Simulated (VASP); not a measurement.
# LuHg (P4mm) in VASP: a series of runs

Runs on LuHg. Level: LDA. Tasks: single point.

Everything below comes from runs of VASP 6.6.1. Logs are shortened: lines on timing, memory, paths and dates and some standing lists are left out, and cuts for length are marked.

## 1. The cell of the first run

The structure is tetragonal, space group P4mm (No. 99). The conventional cell has a = 3.607 Å, b = 3.607 Å, c = 3.607 Å, α = 90.00°, β = 90.00°, γ = 90.00°. Lu (site symmetry 4mm) has 8 Hg at 3.03 to 3.22 Å and 6 Lu at 3.61 Å within 4.0 Å. Hg (site symmetry 4mm) has 8 Lu at 3.03 to 3.22 Å and 6 Hg at 3.61 Å within 4.0 Å.

## 2. Single point, LDA

INCAR reads:

```
PREC     = Accurate       # precision mode
ENCUT    = 520            # plane-wave cutoff, eV
EDIFF    = 1E-6           # SCF threshold, eV
ISMEAR   = -1             # smearing method
SIGMA    = 0.05           # smearing width, eV
LREAL    = F              # projectors in reciprocal space
LASPH    = T              # aspherical terms in the spheres
NELM     = 100            # most SCF steps
ALGO     = Normal         # electronic algorithm
ISIF     = 2              # what is computed and relaxed
LWAVE    = F              # write WAVECAR
LCHARG   = F              # write CHGCAR
GGA      = CA             # functional
NBANDS   = 26             # bands
```

KPOINTS reads:

```
Automatic mesh
0
Gamma
  5 5 5
```

POSCAR reads:

```
LuHg
1.0
    3.6070000000      0.0000000000      0.0000000000
    0.0000000000      3.6070000000      0.0000000000
    0.0000000000      0.0000000000      3.6070000000
Lu Hg
1 1
Direct
    0.5000000000      0.5000000000      0.5000000000
    0.0000000000      0.0450000000      0.0000000000
```

Potentials or basis: VASP PAW PBE potentials, release 64 (Lu, Hg).

Launch:

```sh
$ cat potpaw_PBE.64/Lu/POTCAR potpaw_PBE.64/Hg/POTCAR > POTCAR
$ mpirun -np 1 vasp_std > vasp.out
```

OUTCAR:

```text
PREC = Accurate
   ENCUT = 520
   EDIFF = 1E-6
   ISMEAR = -1
   LREAL = F
   LASPH = T
   NELM = 100
   ISIF = 2
   GGA = CA

 ion  position               nearest neighbor table
   1  0.500  0.500  0.500-   2 3.03   2 3.03   2 3.03   2 3.03   2 3.22   2 3.22   2 3.22   2 3.22

   2  0.000  0.045  0.000-   1 3.03   1 3.03   1 3.03   1 3.03   1 3.22   1 3.22   1 3.22   1 3.22

  LATTYP: Found a simple cubic cell.
 ALAT       =     3.6070000000

  Lattice vectors:

 A1 = (   3.6070000000,   0.0000000000,   0.0000000000)
 A2 = (   0.0000000000,   3.6070000000,   0.0000000000)
 A3 = (   0.0000000000,   0.0000000000,   3.6070000000)

Analysis of symmetry for initial positions (statically):
=====================================================================
 Subroutine PRICEL returns:
 Original cell was already a primitive cell.

 Routine SETGRP: Setting up the symmetry group for a
 simple cubic supercell.

 Subroutine GETGRP returns: Found  8 space group operations
 (whereof  8 operations were pure point group operations)
 out of a pool of 48 trial point group operations.

The static configuration has the point symmetry C_4v.

Analysis of symmetry for dynamics (positions and initial velocities):
=====================================================================
 Subroutine PRICEL returns:
 Original cell was already a primitive cell.

 Routine SETGRP: Setting up the symmetry group for a
 simple cubic supercell.

 Subroutine GETGRP returns: Found  8 space group operations
 (whereof  8 operations were pure point group operations)
 out of a pool of 48 trial point group operations.

The dynamic configuration has the point symmetry C_4v.

 Subroutine INISYM returns: Found  8 space group operations
 (whereof  8 operations are pure point group operations),
 and found     1 'primitive' translations

----------------------------------------------------------------------------------------

                                     Primitive cell

  volume of cell :      46.9287

  direct lattice vectors                    reciprocal lattice vectors
     3.607000000  0.000000000  0.000000000     0.277238703  0.000000000  0.000000000
     0.000000000  3.607000000  0.000000000     0.000000000  0.277238703  0.000000000
     0.000000000  0.000000000  3.607000000     0.000000000  0.000000000  0.277238703

  length of vectors
     3.607000000  3.607000000  3.607000000     0.277238703  0.277238703  0.277238703

  position of ions in fractional coordinates (direct lattice)
     0.500000000  0.500000000  0.500000000
     0.000000000  0.045000000  0.000000000

  ion indices of the primitive-cell ions
   primitive index   ion index
                 1           1
                 2           2

----------------------------------------------------------------------------------------

 KPOINTS: Automatic mesh

Automatic generation of k-mesh.
 Grid dimensions read from file:
 generate k-points for:    5    5    5

 Generating k-lattice:

  Cartesian coordinates                     Fractional coordinates (reciprocal lattice)
     0.055447741  0.000000000  0.000000000     0.200000000  0.000000000  0.000000000
     0.000000000  0.055447741  0.000000000     0.000000000  0.200000000  0.000000000
     0.000000000  0.000000000  0.055447741     0.000000000  0.000000000  0.200000000

  Length of vectors
     0.055447741  0.055447741  0.055447741

  Shift w.r.t. Gamma in fractional coordinates (k-lattice)
     0.000000000  0.000000000  0.000000000

 Subroutine IBZKPT returns following result:
 ===========================================

 Found     18 irreducible k-points:

 Following reciprocal coordinates:
            Coordinates               Weight
  0.000000  0.000000  0.000000      1.000000
  0.200000  0.000000  0.000000      4.000000
  0.000000  0.200000  0.000000      2.000000
  0.400000  0.000000  0.000000      4.000000
  0.000000  0.400000  0.000000      2.000000
  0.200000  0.200000  0.000000      8.000000
[... 10 lines left out ...]
  0.400000  0.200000  0.400000      8.000000
  0.400000  0.400000  0.400000      8.000000
   k-points           NKPTS =     18   k-points in BZ     NKDIM =     18   number of bands    NBANDS=     26
   number of dos      NEDOS =    301   number of ions     NIONS =      2
   total plane-waves  NPLWV =  21952
   dimension x,y,z NGX =    28 NGY =   28 NGZ =   28
   dimension x,y,z NGXF=    56 NGYF=   56 NGZF=   56
   ions per type =               1   1
   NGX,Y,Z   is equivalent  to a cutoff of  12.91, 12.91, 12.91 a.u.
   NGXF,Y,Z  is equivalent  to a cutoff of  25.81, 25.81, 25.81 a.u.
 SYSTEM =  unknown system
   PREC   = accura    normal or accurate (medium, high low for compatibility)
   ISTART =      0    job   : 0-new  1-cont  2-samecut
   ICHARG =      2    charge: 1-file 2-atom 10-const
   ISPIN  =      1    spin polarized calculation?
   LNONCOLLINEAR =      F non collinear calculations
   LSORBIT =      F    spin-orbit coupling
   LASPH  =      T    aspherical Exc in radial PAW
   ENCUT  =  520.0 eV  38.22 Ry    6.18 a.u.   6.71  6.71  6.71*2*pi/ulx,y,z
   NELM   =    100;   NELMIN=  2; NELMDL= -5     # of ELM steps
   EDIFF  = 0.1E-05   stopping-criterion for ELM
   LREAL  =      F    real-space projection
   EDIFFG = 0.1E-04   stopping-criterion for IOM
   NSW    =      0    number of steps for IOM
   IBRION =     -1    ionic relax: 0-MD 1-quasi-New 2-CG
   NFREE  =      0    steps in history (QN), initial steepest desc. (CG)
   ISIF   =      2    stress and relaxation
   ISYM   =      2    0-nonsym 1-usesym 2-fastsym
   POTIM  = 0.5000    time-step for ionic-motion
   TEBEG  =    0.0;   TEEND  =   0.0 temperature during run
   PSTRESS=    0.0 pullay stress
   NELECT =      37.0000    total number of electrons
   NUPDOWN=      -1.0000    fix difference up-down
   EMIN   =  10.00;   EMAX   =-10.00  energy-range for DOS
   EFERMI =   0.00;   METHOD = LEGACY
   ISMEAR =    -1;   SIGMA  =   0.05  broadening in eV -4-tet -1-fermi 0-gaus
   EFERMI_NEDOS =   21; number of points for ismear=-14 and -15
   IALGO  =     38    algorithm
   IMIX   =      4    mixing-type and parameters
     AMIX     =   0.40;   BMIX     =  1.00
     AMIX_MAG =   1.60;   BMIX_MAG =  1.00
  volume/ion in A,a.u.               =      23.46       158.35
  Fermi-wavevector in a.u.,A,eV,Ry     =   1.512386  2.857995 31.120754  2.287311
  Thomas-Fermi vector in A             =   2.622317
   LORBIT       =      0    0 simple, 1 ext, 2 COOP (PROOUT), +10 PAW based schemes
   GGA     = CA    functional components
   LHFCALC =     F    Hartree Fock is set to
   AEXX    =    0.0000 exact exchange contribution
   IVDW    =     0    specifies the selected vdW correction
   LEPSILON=     F    determine dielectric tensor
   LRPA    =     F    only Hartree local field effects (RPA)
 non-spin polarized calculation
  energy-cutoff  :      520.00
  volume of cell :       46.93
 maximum number of plane-waves:      1280
 NGX is ok and might be reduce to    28
   NGX = 13   NGY = 13   NGZ = 13

 number of electron      37.0000010 magnetization

 Free energy of the ion-electron system (eV)
  ---------------------------------------------------
  ext. energy  EPLUGINS =         0.00000000
  ---------------------------------------------------
  free energy    TOTEN  =        -7.20387788 eV

  energy without entropy =       -7.17531440  energy(sigma->0) =       -7.18959614

 E-fermi :   3.3951     XC(G=0): -11.6923

 val. band max:        3.3732489129   @ k =   0.2000   0.0000   0.2000
 cond. band min:       3.4130543828   @ k =   0.4000   0.2000   0.2000
 fundamental gap:      0.0398054700
 Fermi energy:         3.3950933067

 k-point     1 :       0.0000    0.0000    0.0000
  band No.  band energies     occupation
      1     -53.1641      2.00000
      2     -23.9521      2.00000
      3     -23.9521      2.00000
      4     -23.9394      2.00000
      5      -5.5019      2.00000
      6      -4.7473      2.00000
[... 18 lines left out ...]
     25       8.0507      0.00000
     26      10.4287      0.00000

 k-point     2 :       0.2000    0.0000    0.0000
  band No.  band energies     occupation
      1     -53.1621      2.00000
      2     -24.0197      2.00000
      3     -23.9476      2.00000
      4     -23.9347      2.00000
      5      -4.9378      2.00000
      6      -4.6764      2.00000
[... 18 lines left out ...]
     25      10.3878      0.00000
     26      12.6168      0.00000

 k-point     3 :       0.0000    0.2000    0.0000
  band No.  band energies     occupation
      1     -53.1621      2.00000
      2     -24.0065      2.00000
      3     -23.9476      2.00000
      4     -23.9476      2.00000
      5      -4.9478      2.00000
      6      -4.6953      2.00000
[... 18 lines left out ...]
     25      10.3295      0.00000
     26      12.6921      0.00000

 k-point     4 :       0.4000    0.0000    0.0000
  band No.  band energies     occupation
      1     -53.1589      2.00000
      2     -24.1268      2.00000
      3     -23.9404      2.00000
      4     -23.9271      2.00000
      5      -4.5953      2.00000
      6      -4.4131      2.00000
[... 18 lines left out ...]
     25      13.0270      0.00000
     26      13.3595      0.00000

 k-point     5 :       0.0000    0.4000    0.0000
  band No.  band energies     occupation
      1     -53.1589      2.00000
      2     -24.1129      2.00000
      3     -23.9403      2.00000
      4     -23.9403      2.00000
      5      -4.6088      2.00000
      6      -4.4206      2.00000
[... 18 lines left out ...]
     25      13.2453      0.00000
     26      13.2517      0.00000

 k-point     6 :       0.2000    0.2000    0.0000
  band No.  band energies     occupation
      1     -53.1602      2.00000
      2     -24.0143      2.00000
      3     -23.9984      2.00000
      4     -23.9425      2.00000
      5      -4.6924      2.00000
      6      -4.4685      2.00000
[... 253 lines left out ...]
 k-point    15 :       0.2000    0.4000    0.2000
  band No.  band energies     occupation
      1     -53.1551      2.00000
      2     -24.0943      2.00000
      3     -23.9961      2.00000
      4     -23.9959      2.00000
      5      -4.5285      2.00000
      6      -4.3386      2.00000
[... 18 lines left out ...]
     25      11.6367      0.00000
     26      12.3252      0.00000

 k-point    16 :       0.4000    0.4000    0.2000
  band No.  band energies     occupation
      1     -53.1520      2.00000
      2     -24.0947      2.00000
      3     -24.0804      2.00000
      4     -23.9861      2.00000
      5      -4.6650      2.00000
      6      -4.3820      2.00000
[... 18 lines left out ...]
     25       9.9025      0.00000
     26      12.7593      0.00000

 k-point    17 :       0.4000    0.2000    0.4000
  band No.  band energies     occupation
      1     -53.1520      2.00000
      2     -24.0955      2.00000
      3     -24.0935      2.00000
      4     -23.9728      2.00000
      5      -4.6692      2.00000
      6      -4.3620      2.00000
[... 18 lines left out ...]
     25       9.9394      0.00000
     26      12.7833      0.00000

 k-point    18 :       0.4000    0.4000    0.4000
  band No.  band energies     occupation
      1     -53.1488      2.00000
      2     -24.0851      2.00000
      3     -24.0850      2.00000
      4     -24.0712      2.00000
      5      -4.5398      2.00000
      6      -4.4483      2.00000
[... 18 lines left out ...]
     25      10.3359      0.00000
     26      10.8253      0.00000

------------------------ aborting loop because EDIFF is reached ----------------------------------------

  FORCE on cell =-STRESS in cart. coord.  units (eV):
  Direction    XX          YY          ZZ          XY          YZ          ZX
  --------------------------------------------------------------------------------------
  -------------------------------------------------------------------------------------
  Total       -0.9328095     -0.8730210     -0.9328095     -0.0000000     -0.0000000      0.0000000
  in kB      -31.8467482    -29.8055314    -31.8467482     -0.0000000     -0.0000000      0.0000000
  external PRESSURE =     -31.1663426 kB  Pullay stress =       0.0000000 kB

 VOLUME and BASIS-vectors are now :
 -----------------------------------------------------------------------------
  energy-cutoff  :      520.00
  volume of cell :       46.93
      direct lattice vectors                 reciprocal lattice vectors
     3.607000000  0.000000000  0.000000000     0.277238703  0.000000000  0.000000000
     0.000000000  3.607000000  0.000000000     0.000000000  0.277238703  0.000000000
     0.000000000  0.000000000  3.607000000     0.000000000  0.000000000  0.277238703

 POSITION                                       TOTAL-FORCE (eV/Angst)
 -----------------------------------------------------------------------------------
      1.80350      1.80350      1.80350         0.000000      0.248328     -0.000000
      0.00000      0.16232      0.00000        -0.000000     -0.248328      0.000000
 -----------------------------------------------------------------------------------
    total drift:                                0.000000      0.001205     -0.000000

  FREE ENERGIE OF THE ION-ELECTRON SYSTEM (eV)
  ---------------------------------------------------
  free  energy   TOTEN  =        -7.2038778774 eV

  energy  without entropy=       -7.1753144007  energy(sigma->0) =       -7.18959614
```

It took 14 s on 1 thread of Intel Xeon 6975P-C, shared host; peak memory 0.16 GiB.

What came out:

- Free energy: -7.2039 eV
- Pressure: -3.1 GPa
- Largest force: 0.248 eV/Å
- Band gap on the k mesh: zero (an odd number of electrons leaves a band half filled)

Forces in eV/Å, atoms in the order of the input:
```
Lu   0.000  0.248  0.000
Hg   0.000 -0.248  0.000
```

Caveat: the PAW data sets were made with another functional, which shifts forces and pressure a little; spin-orbit coupling is left out, which moves the levels of the heavy elements.

(Part 1 of 2 ends here.)
